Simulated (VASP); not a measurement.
HfTiMo4: single point with PBE

HfTiMo4:

```
Hf Mo Ti
1.0
     0.00000    3.75692    3.75692
     3.75692    0.00000    3.75692
     3.75692    3.75692    0.00000
Hf Mo Ti
1 4 1
Direct
  0.24725 0.25731 0.23918
  0.12431 0.61865 0.62574
  0.60798 0.62625 0.63167
  0.63302 0.62174 0.11195
  0.63119 0.11707 0.62996
  0.99496 0.00291 0.99893
```

The cell comes from a database or a generator and needn't be the stable form of this composition.

The cell isn't the ideal one: atoms moved at random, drawn with an rms of 0.05 Å.

```yaml
Program: VASP 6.6.1
Task: single point
Functional: PBE
Potentials_or_basis: VASP PAW PBE potentials, release 64 (Hf_pv, Mo_sv, Ti_sv)
Cutoff: 520 eV
k_mesh: 6 × 6 × 6
Occupations: fermi-dirac, width 0.05 eV
Spin: no spin polarisation
Further_INCAR_settings: ALGO = Normal; EDIFF = 1e-07; NBANDS = 48
```

The pressure is -1.0 GPa and the largest force is 1.343 eV/Å. The band gap on the k mesh is none (metal or under the smearing width).

Forces in eV/Å, atoms in the order of the input:
```
Hf   0.134  0.487 -0.363
Mo  -0.349 -0.289  0.286
Mo  -0.643  0.122  0.742
Mo   0.970  0.478 -0.796
Mo  -0.040 -0.891  0.158
Ti  -0.072  0.093 -0.026
```

Stress tensor (GPa, compression positive):
```
-1.24  0.11 -0.04
 0.11 -0.98 -0.01
-0.04 -0.01 -0.87
```

Levels at points of the mesh, in eV from the Fermi level:
```tsv
k point	band 36	band 37	band 38	band 39	band 40	band 41	band 42	band 43
(0.00, 0.00, 0.00)	0.26	0.26	0.28	0.80	0.84	0.88	1.27	1.29
(0.50, 0.00, 0.00)	-1.14	-1.07	-1.05	-0.76	1.06	1.15	1.18	1.25
(0.00, 0.50, 0.00)	-1.17	-1.05	-1.01	-0.78	1.10	1.13	1.20	1.24
(0.00, 0.00, 0.50)	-1.17	-1.07	-1.01	-0.67	1.01	1.04	1.23	1.25
(0.50, 0.50, 0.50)	-1.16	-1.06	-0.98	-0.75	1.13	1.15	1.20	1.24
(0.50, 0.50, 0.00)	-1.18	-1.15	-1.04	-0.96	-0.51	-0.42	1.04	1.39
(0.00, 0.50, 0.50)	-1.21	-1.12	-1.04	-0.98	-0.49	-0.44	1.08	1.45
(0.50, 0.00, 0.50)	-1.19	-1.14	-1.07	-0.99	-0.52	-0.40	1.04	1.43
```

It took 15 min on 1 thread of Intel(R) Xeon(R) Platinum 8488C (Sapphire Rapids), on a shared host, peak memory 0.6 GiB.

The run has no spin-orbit coupling, so splittings on Hf are missing.
